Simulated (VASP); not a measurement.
# NiO₂: DFT+U ground state, by Hubbard U and LDAUTYPE

NiO₂, C2/m (no. 12), 6 atoms in the cell.

| Hubbard U (eV) | LDAUTYPE | Hund's J (eV) | Form of DFT+U | Gap (eV) | Largest site moment (muB) | Time (s) |
|---|---|---|---|---|---|---|
| Ni shell d, U 4.7 | 1 | 0.7 | Liechtenstein, U + J and J | 1.04 | 0.00 | 314 |
| Ni shell d, U 4 | 1 | – | Liechtenstein, J = 0 | 1.04 | 0.00 | 297 |
| Ni shell d, U 4.7 | 2 | 0.7 | Dudarev, U + J and J | 1.04 | 0.00 | 189 |
| Ni shell d, U 4 | 2 | – | Dudarev, U alone | 1.04 | 0.00 | 195 |
| Ni shell d, U 4, O shell p, U 6 | 2 | – | Dudarev, U on the anion p shell too | 1.09 | 0.00 | 340 |
| Ni shell d, U 4.7 | 4 | 0.7 | type 4, U + J and J | 1.04 | 0.00 | 303 |
| – | – | – | none | 0.74 | 0.00 | 158 |

Limits: The cell is the same for all forms and was relaxed for none; total energies under different U or different forms can't be compared; one set of starting moments was run, so another spin state or magnetic order may lie lower.

## Input of the first row

INCAR:
```
SYSTEM = NiO2
PREC     = Accurate       ! precision mode
ENCUT    = 520            ! plane-wave cutoff, eV
EDIFF    = 1E-6           ! SCF threshold, eV
NELM     = 200            ! most SCF steps
ALGO     = Normal         ! electronic algorithm
ISMEAR   = 0              ! smearing method
SIGMA    = 0.05           ! smearing width, eV
LREAL    = .False.        ! projectors in reciprocal space
LASPH    = .True.         ! aspherical terms in the spheres
LMAXMIX  = 4              ! l up to which the mixer works
LORBIT   = 11             ! projections on sites
LWAVE    = .False.        ! write WAVECAR
LCHARG   = .False.        ! write CHGCAR
GGA      = PS             ! functional
ISPIN    = 2              ! spin polarisation
MAGMOM   = 2 -2 0 0 0 0   ! initial moments
ISIF     = 2              ! what is computed and relaxed
AMIX     = 0.2          
BMIX     = 1E-4         
AMIX_MAG = 0.8          
BMIX_MAG = 1E-4         
LDAU     = .True.         ! DFT+U
LDAUTYPE = 1            
LDAUL    = 2 -1           ! shell
LDAUU    = 4.7 0          ! U, eV
LDAUJ    = 0.7 0        
LDAUPRINT= 1             
```

KPOINTS:
```
k-points
0
Gamma
  8 5 5
```

POSCAR:
```
NiO2
1.0
   -2.4377000000      1.4070500000      0.0000000000
    1.6073222799      0.0000000000     -4.5253057372
   -2.4377000000     -4.2211500000      0.0000000000
Ni O
2 4
Direct
    0.5000000000      0.0000000000      0.5000000000
    0.0000000000      0.0000000000      0.0000000000
    0.1070000000      0.2310000000      0.3690000000
    0.6070000000      0.2310000000      0.8690000000
    0.3930000000      0.7690000000      0.1310000000
    0.8930000000      0.7690000000      0.6310000000
```

Commands:
```
cat potpaw_PBE.64/Ni/POTCAR potpaw_PBE.64/O/POTCAR > POTCAR
mpirun -np 4 vasp_std > vasp.out
```

Changes of the last row against the first:
```
- LDAU = True
- LDAUTYPE = 1
- LDAUL = 2 -1
- LDAUU = 4.7 0
- LDAUJ = 0.7 0
- LDAUPRINT = 1
```

VASP 6.6.1 took 314 s on 4 cores (Intel Xeon Platinum 8259CL @ 2.50GHz (Skylake/Cascade Lake)), a shared host.
